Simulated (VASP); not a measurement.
# LaBi (Fm-3m) in VASP: a series of runs, part 3 of 3

VASP 6.6.1. Earlier steps stand in the parts before.

## (5) Single point, PBEsol

This run uses another cell than the first one, of 39.61 Å³/atom, 1.120 times its volume.

Contents of INCAR:

```
ALGO = Normal
EDIFF = 1E-7
ENCUT = 520
GGA = PS
ISIF = 2
ISMEAR = -1
LASPH = T
LCHARG = T
LELF = T
LREAL = F
LVHAR = T
LWAVE = F
NBANDS = 20
NELM = 100
PREC = Accurate
SIGMA = 0.05
```

Contents of KPOINTS:

```
k-points
0
Gamma
  7 7 7
```

Contents of POSCAR:

```
LaBi
1.0
    0.0000000000      3.4088723779      3.4088723779
    3.4088723779      0.0000000000      3.4088723779
    3.4088723779      3.4088723779      0.0000000000
La Bi
1 1
Direct
    0.0000000000      0.0000000000      0.0000000000
    0.5000000000      0.5000000000      0.5000000000
```

Potentials or basis: VASP PAW PBE potentials, release 64 (La, Bi_d).

On the command line:

```bash
$ cat potpaw_PBE.64/La/POTCAR potpaw_PBE.64/Bi_d/POTCAR > POTCAR
$ mpirun -np 1 vasp_std > vasp.out
```

OUTCAR:

```text
EDIFF = 1E-7
   ENCUT = 520
   GGA = PS
   ISIF = 2
   ISMEAR = -1
   LASPH = T
   LREAL = F
   NELM = 100
   PREC = Accurate

 ion  position               nearest neighbor table
   1  0.000  0.000  0.000-   2 3.41   2 3.41   2 3.41   2 3.41   2 3.41   2 3.41
   2  0.500  0.500  0.500-   1 3.41   1 3.41   1 3.41   1 3.41   1 3.41   1 3.41

  LATTYP: Found a face centered cubic cell.
 ALAT       =     6.8177447558

  Lattice vectors:

 A1 = (   0.0000000000,   3.4088723779,   3.4088723779)
 A2 = (   3.4088723779,   0.0000000000,   3.4088723779)
 A3 = (   3.4088723779,   3.4088723779,   0.0000000000)

Analysis of symmetry for initial positions (statically):
=====================================================================
 Subroutine PRICEL returns:
 Original cell was already a primitive cell.

 Routine SETGRP: Setting up the symmetry group for a
 face centered cubic supercell.

 Subroutine GETGRP returns: Found 48 space group operations
 (whereof 48 operations were pure point group operations)
 out of a pool of 48 trial point group operations.

The static configuration has the point symmetry O_h .

Analysis of symmetry for dynamics (positions and initial velocities):
=====================================================================
 Subroutine PRICEL returns:
 Original cell was already a primitive cell.

 Routine SETGRP: Setting up the symmetry group for a
 face centered cubic supercell.

 Subroutine GETGRP returns: Found 48 space group operations
 (whereof 48 operations were pure point group operations)
 out of a pool of 48 trial point group operations.

The dynamic configuration has the point symmetry O_h .

 Subroutine INISYM returns: Found 48 space group operations
 (whereof 48 operations are pure point group operations),
 and found     1 'primitive' translations

----------------------------------------------------------------------------------------

                                     Primitive cell

  volume of cell :      79.2250

  direct lattice vectors                    reciprocal lattice vectors
     0.000000000  3.408872378  3.408872378    -0.146676069  0.146676069  0.146676069
     3.408872378  0.000000000  3.408872378     0.146676069 -0.146676069  0.146676069
     3.408872378  3.408872378  0.000000000     0.146676069  0.146676069 -0.146676069

  length of vectors
     4.820873549  4.820873549  4.820873549     0.254050404  0.254050404  0.254050404

  position of ions in fractional coordinates (direct lattice)
     0.000000000  0.000000000  0.000000000
     0.500000000  0.500000000  0.500000000

  ion indices of the primitive-cell ions
   primitive index   ion index
                 1           1
                 2           2

----------------------------------------------------------------------------------------

 KPOINTS: k-points

Automatic generation of k-mesh.
 Grid dimensions read from file:
 generate k-points for:    7    7    7

 Generating k-lattice:

  Cartesian coordinates                     Fractional coordinates (reciprocal lattice)
    -0.020953724  0.020953724  0.020953724     0.142857143  0.000000000  0.000000000
     0.020953724 -0.020953724  0.020953724     0.000000000  0.142857143  0.000000000
     0.020953724  0.020953724 -0.020953724     0.000000000  0.000000000  0.142857143

  Length of vectors
     0.036292915  0.036292915  0.036292915

  Shift w.r.t. Gamma in fractional coordinates (k-lattice)
     0.000000000  0.000000000  0.000000000

 Subroutine IBZKPT returns following result:
 ===========================================

 Found     20 irreducible k-points:

 Following reciprocal coordinates:
            Coordinates               Weight
  0.000000  0.000000  0.000000      1.000000
  0.142857  0.000000  0.000000      8.000000
  0.285714  0.000000  0.000000      8.000000
  0.428571  0.000000  0.000000      8.000000
  0.142857  0.142857  0.000000      6.000000
  0.285714  0.142857  0.000000     24.000000
[... 12 lines left out ...]
 -0.428571  0.428571  0.142857     24.000000
 -0.285714  0.428571  0.142857     24.000000
   k-points           NKPTS =     20   k-points in BZ     NKDIM =     20   number of bands    NBANDS=     20
   number of dos      NEDOS =    301   number of ions     NIONS =      2
   total plane-waves  NPLWV =  46656
   dimension x,y,z NGX =    36 NGY =   36 NGZ =   36
   dimension x,y,z NGXF=    72 NGYF=   72 NGZF=   72
   ions per type =               1   1
   NGX,Y,Z   is equivalent  to a cutoff of  12.41, 12.41, 12.41 a.u.
   NGXF,Y,Z  is equivalent  to a cutoff of  24.83, 24.83, 24.83 a.u.
 SYSTEM =  unknown system
   PREC   = accura    normal or accurate (medium, high low for compatibility)
   ISTART =      0    job   : 0-new  1-cont  2-samecut
   ICHARG =      2    charge: 1-file 2-atom 10-const
   ISPIN  =      1    spin polarized calculation?
   LNONCOLLINEAR =      F non collinear calculations
   LSORBIT =      F    spin-orbit coupling
   LASPH  =      T    aspherical Exc in radial PAW
   ENCUT  =  520.0 eV  38.22 Ry    6.18 a.u.   8.96  8.96  8.96*2*pi/ulx,y,z
   NELM   =    100;   NELMIN=  2; NELMDL= -5     # of ELM steps
   EDIFF  = 0.1E-06   stopping-criterion for ELM
   LREAL  =      F    real-space projection
   EDIFFG = 0.1E-05   stopping-criterion for IOM
   NSW    =      0    number of steps for IOM
   IBRION =     -1    ionic relax: 0-MD 1-quasi-New 2-CG
   NFREE  =      0    steps in history (QN), initial steepest desc. (CG)
   ISIF   =      2    stress and relaxation
   ISYM   =      2    0-nonsym 1-usesym 2-fastsym
   POTIM  = 0.5000    time-step for ionic-motion
   TEBEG  =    0.0;   TEEND  =   0.0 temperature during run
   PSTRESS=    0.0 pullay stress
   NELECT =      26.0000    total number of electrons
   NUPDOWN=      -1.0000    fix difference up-down
   EMIN   =  10.00;   EMAX   =-10.00  energy-range for DOS
   EFERMI =   0.00;   METHOD = LEGACY
   ISMEAR =    -1;   SIGMA  =   0.05  broadening in eV -4-tet -1-fermi 0-gaus
   EFERMI_NEDOS =   21; number of points for ismear=-14 and -15
   IALGO  =     38    algorithm
   IMIX   =      4    mixing-type and parameters
     AMIX     =   0.40;   BMIX     =  1.00
     AMIX_MAG =   1.60;   BMIX_MAG =  1.00
  volume/ion in A,a.u.               =      39.61       267.32
  Fermi-wavevector in a.u.,A,eV,Ry     =   1.129220  2.133916 17.349301  1.275138
  Thomas-Fermi vector in A             =   2.265913
   LORBIT       =      0    0 simple, 1 ext, 2 COOP (PROOUT), +10 PAW based schemes
   GGA     = PS    functional components
   LHFCALC =     F    Hartree Fock is set to
   AEXX    =    0.0000 exact exchange contribution
   IVDW    =     0    specifies the selected vdW correction
   LEPSILON=     F    determine dielectric tensor
   LRPA    =     F    only Hartree local field effects (RPA)
 non-spin polarized calculation
  energy-cutoff  :      520.00
  volume of cell :       79.22
 maximum number of plane-waves:      2145
   NGX = 17   NGY = 17   NGZ = 17

 number of electron      25.9999994 magnetization

 Free energy of the ion-electron system (eV)
  ---------------------------------------------------
  ext. energy  EPLUGINS =         0.00000000
  ---------------------------------------------------
  free energy    TOTEN  =       -11.63008298 eV

  energy without entropy =      -11.62762254  energy(sigma->0) =      -11.62885276

 E-fermi :   5.7496     XC(G=0):  -9.2325

 val. band max:        5.7065006175   @ k =   0.4286   0.4286   0.0000
 cond. band min:       5.9622615891   @ k =   0.0000   0.0000   0.0000
 fundamental gap:      0.2557609716
 Fermi energy:         5.7495612925

 k-point     1 :       0.0000    0.0000    0.0000
  band No.  band energies     occupation
      1     -27.2778      2.00000
      2     -15.7757      2.00000
      3     -15.7757      2.00000
      4     -15.7370      2.00000
      5     -15.7370      2.00000
      6     -15.7370      2.00000
[... 12 lines left out ...]
     19       7.5909      0.00000
     20       7.5909      0.00000
[... 415 lines left out ...]
 k-point    20 :      -0.2857    0.4286    0.1429
  band No.  band energies     occupation
      1     -27.2674      2.00000
      2     -15.7816      2.00000
      3     -15.7718      2.00000
      4     -15.7358      2.00000
      5     -15.7339      2.00000
      6     -15.7304      2.00000
[... 12 lines left out ...]
     19       7.5571      0.00000
     20       7.5905      0.00000

------------------------ aborting loop because EDIFF is reached ----------------------------------------

  FORCE on cell =-STRESS in cart. coord.  units (eV):
  Direction    XX          YY          ZZ          XY          YZ          ZX
  --------------------------------------------------------------------------------------
  -------------------------------------------------------------------------------------
  Total       -2.4137647     -2.4137647     -2.4137647     -0.0000000      0.0000000     -0.0000000
  in kB      -48.8138750    -48.8138750    -48.8138750     -0.0000000      0.0000000     -0.0000000
  external PRESSURE =     -48.8138750 kB  Pullay stress =       0.0000000 kB

 VOLUME and BASIS-vectors are now :
 -----------------------------------------------------------------------------
  energy-cutoff  :      520.00
  volume of cell :       79.22
      direct lattice vectors                 reciprocal lattice vectors
     0.000000000  3.408872378  3.408872378    -0.146676069  0.146676069  0.146676069
     3.408872378  0.000000000  3.408872378     0.146676069 -0.146676069  0.146676069
     3.408872378  3.408872378  0.000000000     0.146676069  0.146676069 -0.146676069

 POSITION                                       TOTAL-FORCE (eV/Angst)
 -----------------------------------------------------------------------------------
      0.00000      0.00000      0.00000         0.000000      0.000000      0.000000
      3.40887      3.40887      3.40887         0.000000     -0.000000     -0.000000
 -----------------------------------------------------------------------------------
    total drift:                                0.000000      0.000000      0.000000

  FREE ENERGIE OF THE ION-ELECTRON SYSTEM (eV)
  ---------------------------------------------------
  free  energy   TOTEN  =       -11.6300829807 eV

  energy  without entropy=      -11.6276225420  energy(sigma->0) =      -11.62885276
```

It took 25 s on 1 thread of Intel Xeon Platinum 8488C (Sapphire Rapids), shared host; peak memory 0.22 GiB.

What came out:

- Free energy: -11.6301 eV
- Pressure: -4.9 GPa
- Band gap on the k mesh: none (metal or under the smearing width)

Levels at points of the mesh, in eV from the Fermi level:
```tsv
k point	band 10	band 11	band 12	band 13	band 14	band 15	band 16	band 17
(0.00, 0.00, 0.00)	-10.21	0.21	0.21	0.21	1.20	1.20	1.20	1.57
```

Caveat: the PAW data sets were made with another functional, which shifts forces and pressure a little; spin-orbit coupling is left out, which moves the levels of the heavy elements.

## (6) Summary

```tsv
cell	gap on the mesh (eV)	pressure (GPa)
Fm-3m, 35.37 Å³/atom	none	-0.3
Fm-3m, 36.78 Å³/atom	none	-2.1
Fm-3m, 38.2 Å³/atom	none	-3.7
Fm-3m, 39.61 Å³/atom	none	-4.9
```

Alike in all rows: task single point; level PBEsol; potentials or basis VASP PAW PBE potentials, release 64 (La, Bi_d); no spin polarisation; k mesh 7 × 7 × 7; cutoff (eV) 520; smearing fermi-dirac 0.05 eV.

Every run on the cell as given and a fine mesh finds a metal.

Caveats: the PAW data sets were made with another functional, which shifts forces and pressure a little; spin-orbit coupling is left out, which moves the levels of the heavy elements.

Absolute energies hang on the potentials; compare differences alone.
